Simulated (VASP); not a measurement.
# Co2NiSe4 (C2/m) in VASP: single point with PBEsol

Aim: the single point of Co2NiSe4 with PBEsol.

Program: VASP 6.6.1. These are calculated values, not measurements. Logs are shortened: lines on timing, memory, paths and dates and some standing lists are left out, and cuts for length are marked.

**1. The cell of the first run**

Symmetry: C2/m, No. 12, monoclinic system. The conventional cell has a = 11.891 Å, b = 3.569 Å, c = 6.112 Å, α = 90.00°, β = 119.67°, γ = 90.00°. Co (site symmetry m) has 6 Se at 2.33 to 2.45 Å and 1 Ni at 2.69 Å within 3.1 Å. Ni (site symmetry 2/m) has 6 Se at 2.45 to 2.47 Å and 2 Co at 2.69 Å within 3.2 Å. Se (site symmetry m) has 3 Co at 2.33 to 2.36 Å and 1 Ni at 2.45 Å and 4 Se at 3.18 to 3.27 Å within 3.3 Å. Within 3.2 Å of Se (site symmetry m) lie 3 Co at 2.41 to 2.45 Å and 2 Ni at 2.47 Å and 3 Se at 3.11 to 3.18 Å.

**2. Single point, PBEsol (16.10 Å³/atom)**

File INCAR:

```
  PREC = Accurate
  ENCUT = 520
  EDIFF = 1E-6
  ISMEAR = 0
  SIGMA = 0.1
  LREAL = F
  LASPH = T
  NELM = 100
  ALGO = Normal
  ISIF = 2
  LWAVE = F
  LCHARG = F
  GGA = PS
  NBANDS = 35
```

File KPOINTS:

```
Automatic mesh
0
Gamma
  10 10 8
```

File POSCAR:

```
Co2NiSe4
1.0
    5.9452073932     -1.7844613981     -0.0694988373
    5.9452073932      1.7844613981     -0.0694988373
   -2.9627408528      0.0000000000      5.3455143716
Co Ni Se
2 1 4
Direct
    0.2600147813      0.2600147813      0.2775637715
    0.7399852187      0.7399852187      0.7224362285
    0.0000000000      0.0000000000      0.0000000000
    0.1258881263      0.1258881263      0.4605143770
    0.8741118737      0.8741118737      0.5394856230
    0.3624433237      0.3624433237      0.0220882792
    0.6375566763      0.6375566763      0.9779117208
```

Potentials or basis: VASP PAW PBE potentials, release 64 (Co, Ni, Se).

Launch:

```
> cat potpaw_PBE.64/Co/POTCAR potpaw_PBE.64/Ni/POTCAR potpaw_PBE.64/Se/POTCAR > POTCAR
> mpirun -np 1 vasp_std > vasp.out
```

OUTCAR:

```text
PREC = Accurate
   ENCUT = 520
   EDIFF = 1E-6
   ISMEAR = 0
   LREAL = F
   LASPH = T
   NELM = 100
   ISIF = 2
   GGA = PS

 ion  position               nearest neighbor table
   1  0.260  0.260  0.278-   5 2.33   5 2.33   4 2.36   6 2.41   7 2.45   7 2.45   3 2.69
   2  0.740  0.740  0.722-   4 2.33   4 2.33   5 2.36   7 2.41   6 2.45   6 2.45   3 2.69
   3  0.000  0.000  0.000-   4 2.45   5 2.45   7 2.47   7 2.47   6 2.47   6 2.47   1 2.69   2 2.69

   4  0.126  0.126  0.461-   2 2.33   2 2.33   1 2.36   3 2.45
   5  0.874  0.874  0.539-   1 2.33   1 2.33   2 2.36   3 2.45
   6  0.362  0.362  0.022-   1 2.41   2 2.45   2 2.45   3 2.47   3 2.47
   7  0.638  0.638  0.978-   2 2.41   1 2.45   1 2.45   3 2.47   3 2.47

  LATTYP: Found a base centered monoclinic cell.
 ALAT       =    11.8912271926
 B/A-ratio  =     0.3001307383
 C/A-ratio  =     0.5139635623
 COS(beta)  =    -0.4949594550

  Lattice vectors:

 A1 = (   5.9452073932,  -1.7844613981,  -0.0694988373)
 A2 = (   5.9452073932,   1.7844613981,  -0.0694988373)
 A3 = (  -2.9627408528,   0.0000000000,   5.3455143716)

Analysis of symmetry for initial positions (statically):
=====================================================================
 Subroutine PRICEL returns:
 Original cell was already a primitive cell.

 Routine SETGRP: Setting up the symmetry group for a
 base centered monoclinic supercell.

 Subroutine GETGRP returns: Found  4 space group operations
 (whereof  4 operations were pure point group operations)
 out of a pool of  4 trial point group operations.

The static configuration has the point symmetry C_2h.

Analysis of symmetry for dynamics (positions and initial velocities):
=====================================================================
 Subroutine PRICEL returns:
 Original cell was already a primitive cell.

 Routine SETGRP: Setting up the symmetry group for a
 base centered monoclinic supercell.

 Subroutine GETGRP returns: Found  4 space group operations
 (whereof  4 operations were pure point group operations)
 out of a pool of  4 trial point group operations.

The dynamic configuration has the point symmetry C_2h.

 Subroutine INISYM returns: Found  4 space group operations
 (whereof  4 operations are pure point group operations),
 and found     1 'primitive' translations

----------------------------------------------------------------------------------------

[... 101 lines left out ...]
   NELM   =    100;   NELMIN=  2; NELMDL= -5     # of ELM steps
   EDIFF  = 0.1E-05   stopping-criterion for ELM
   LREAL  =      F    real-space projection
   EDIFFG = 0.1E-04   stopping-criterion for IOM
   NSW    =      0    number of steps for IOM
   IBRION =     -1    ionic relax: 0-MD 1-quasi-New 2-CG
   NFREE  =      0    steps in history (QN), initial steepest desc. (CG)
   ISIF   =      2    stress and relaxation
   ISYM   =      2    0-nonsym 1-usesym 2-fastsym
   POTIM  = 0.5000    time-step for ionic-motion
   TEBEG  =    0.0;   TEEND  =   0.0 temperature during run
   PSTRESS=    0.0 pullay stress
   NELECT =      52.0000    total number of electrons
   NUPDOWN=      -1.0000    fix difference up-down
   EMIN   =  10.00;   EMAX   =-10.00  energy-range for DOS
   EFERMI =   0.00;   METHOD = LEGACY
   ISMEAR =     0;   SIGMA  =   0.10  broadening in eV -4-tet -1-fermi 0-gaus
   EFERMI_NEDOS =   21; number of points for ismear=-14 and -15
   IALGO  =     38    algorithm
   IMIX   =      4    mixing-type and parameters
     AMIX     =   0.40;   BMIX     =  1.00
     AMIX_MAG =   1.60;   BMIX_MAG =  1.00
  volume/ion in A,a.u.               =      16.10       108.63
  Fermi-wavevector in a.u.,A,eV,Ry     =   1.265083  2.390660 21.775244  1.600435
  Thomas-Fermi vector in A             =   2.398355
   LORBIT       =      0    0 simple, 1 ext, 2 COOP (PROOUT), +10 PAW based schemes
   GGA     = PS    functional components
   LHFCALC =     F    Hartree Fock is set to
   AEXX    =    0.0000 exact exchange contribution
   IVDW    =     0    specifies the selected vdW correction
   LEPSILON=     F    determine dielectric tensor
   LRPA    =     F    only Hartree local field effects (RPA)
 non-spin polarized calculation
 Gauss-broadening in eV      SIGMA  =   0.10
  energy-cutoff  :      520.00
  volume of cell :      112.69
 maximum number of plane-waves:      3060
 NGX is ok and might be reduce to    48
   NGX = 23   NGY = 23   NGZ = 23

 number of electron      52.0000004 magnetization

 Free energy of the ion-electron system (eV)
  ---------------------------------------------------
  ext. energy  EPLUGINS =         0.00000000
  ---------------------------------------------------
  free energy    TOTEN  =       -39.44131378 eV

  energy without entropy =      -39.41845374  energy(sigma->0) =      -39.42988376

 E-fermi :   6.9044     XC(G=0): -11.3847

 val. band max:        6.9040788366   @ k =  -0.4000   0.2000   0.1250
 cond. band min:       6.9045120382   @ k =  -0.2000  -0.4000   0.2500
 fundamental gap:      0.0004332016
 Fermi energy:         6.9044493971

 k-point     1 :       0.0000    0.0000    0.0000
  band No.  band energies     occupation
      1      -8.8675      2.00000
      2      -6.6765      2.00000
      3      -6.4659      2.00000
      4      -6.1312      2.00000
      5      -0.4118      2.00000
      6      -0.1521      2.00000
[... 901 lines left out ...]
     34      12.3694      0.00000
     35      13.2048      0.00000

 [... further k-points ...]
[... 5 lines left out ...]
  --------------------------------------------------------------------------------------
  -------------------------------------------------------------------------------------
  Total       -1.9603966     -1.9540918     -1.9395335      0.0000000      0.0000000     -0.0179513
  in kB      -27.8730088    -27.7833667    -27.5763764      0.0000000      0.0000000     -0.2552331
  external PRESSURE =     -27.7442507 kB  Pullay stress =       0.0000000 kB

 VOLUME and BASIS-vectors are now :
 -----------------------------------------------------------------------------
  energy-cutoff  :      520.00
  volume of cell :      112.69
      direct lattice vectors                 reciprocal lattice vectors
     5.945207393 -1.784461398 -0.069498837     0.084649810 -0.280196591  0.046916991
     5.945207393  1.784461398 -0.069498837     0.084649810  0.280196591  0.046916991
    -2.962740853  0.000000000  5.345514372     0.002201122  0.000000000  0.188292704

 POSITION                                       TOTAL-FORCE (eV/Angst)
 -----------------------------------------------------------------------------------
      2.26933      0.00000      1.44758        -0.004792      0.000000     -0.003127
      6.65834      0.00000      3.75894         0.004792      0.000000      0.003127
      0.00000      0.00000      0.00000         0.000000      0.000000      0.000000
      0.13248      0.00000      2.44419        -0.020605      0.000000      0.003356
      8.79520      0.00000      2.76233         0.020605      0.000000     -0.003356
      4.24416      0.00000      0.06769        -0.000957      0.000000      0.008792
      4.68351      0.00000      5.13882         0.000957      0.000000     -0.008792
 -----------------------------------------------------------------------------------
    total drift:                                0.000000     -0.000000     -0.000000

  FREE ENERGIE OF THE ION-ELECTRON SYSTEM (eV)
  ---------------------------------------------------
  free  energy   TOTEN  =       -39.4413137809 eV

  energy  without entropy=      -39.4184537424  energy(sigma->0) =      -39.42988376
```

OSZICAR:

```text
N       E                     dE             d eps       ncg     rms          rms(c)
DAV:   1     0.408581899484E+03    0.40858E+03   -0.22317E+04 15890   0.156E+03
DAV:   2     0.288729827996E+01   -0.40569E+03   -0.38988E+03 15992   0.357E+02
DAV:   3    -0.408445587531E+02   -0.43732E+02   -0.41389E+02 19266   0.129E+02
DAV:   4    -0.428158008153E+02   -0.19712E+01   -0.19490E+01 18736   0.270E+01
DAV:   5    -0.428635210409E+02   -0.47720E-01   -0.47660E-01 21070   0.423E+00    0.208E+01
DAV:   6    -0.509426510070E+02   -0.80791E+01   -0.65505E+01 19890   0.123E+02    0.313E+01
DAV:   7    -0.397253895260E+02    0.11217E+02   -0.25554E+01 18611   0.101E+02    0.100E+01
DAV:   8    -0.405175599339E+02   -0.79217E+00   -0.83703E+00 24316   0.564E+01    0.147E+01
DAV:   9    -0.394918972595E+02    0.10257E+01   -0.50580E+00 24196   0.331E+01    0.252E+00
DAV:  10    -0.394435651105E+02    0.48332E-01   -0.27881E-01 21007   0.590E+00    0.779E-01
DAV:  11    -0.394418689521E+02    0.16962E-02   -0.23959E-02 17626   0.152E+00    0.343E-01
DAV:  12    -0.394413738116E+02    0.49514E-03   -0.34473E-03 24626   0.102E+00    0.103E-01
DAV:  13    -0.394413237506E+02    0.50061E-04   -0.32496E-04 20755   0.204E-01    0.473E-02
DAV:  14    -0.394413139281E+02    0.98224E-05   -0.88680E-05 24859   0.116E-01    0.197E-02
DAV:  15    -0.394413138015E+02    0.12669E-06   -0.17161E-05 19122   0.641E-02    0.380E-03
DAV:  16    -0.394413137809E+02    0.20581E-07   -0.11982E-06  9592   0.985E-03
   1 F= -.39441314E+02 E0= -.39429884E+02  d E =-.228600E-01
```

stdout:

```text
POSCAR found type information on POSCAR CoNiSe
 POSCAR found :  3 types and       7 ions
 scaLAPACK will be used
 -----------------------------------------------------------------------------
|                                                                             |
|                                                                             |
|     You enforced a specific xc type in the INCAR file but a different       |
|     I HOPE YOU KNOW WHAT YOU ARE DOING!                                     |
|                                                                             |
 -----------------------------------------------------------------------------

 LDA part: xc-table for (Slater+PW92), standard interpolation
 POSCAR, INCAR and KPOINTS ok, starting setup
 FFT: planning ... GRIDC
 FFT: planning ... GRID_SOFT
 FFT: planning ... GRID
 WAVECAR not read
 entering main loop
```

Wall time 25 min (1 thread of Intel Xeon 8259CL, shared host); peak memory 0.95 GiB.

What came out:

| Quantity | Value |
| --- | --- |
| Free energy | -39.4413 eV |
| Pressure | -2.8 GPa |
| Largest force | 0.021 eV/Å |
| Band gap on the k mesh | zero (bands 26 and 27 overlap by 0.75 eV) |

Forces in eV/Å, atoms in the order of the input:
```
Co  -0.005  0.000 -0.003
Co   0.005  0.000  0.003
Ni   0.000  0.000  0.000
Se  -0.021  0.000  0.003
Se   0.021  0.000 -0.003
Se  -0.001  0.000  0.009
Se   0.001  0.000 -0.009
```

Caveat: the PAW data sets were made with another functional, which shifts forces and pressure a little; the run has no spin polarisation.
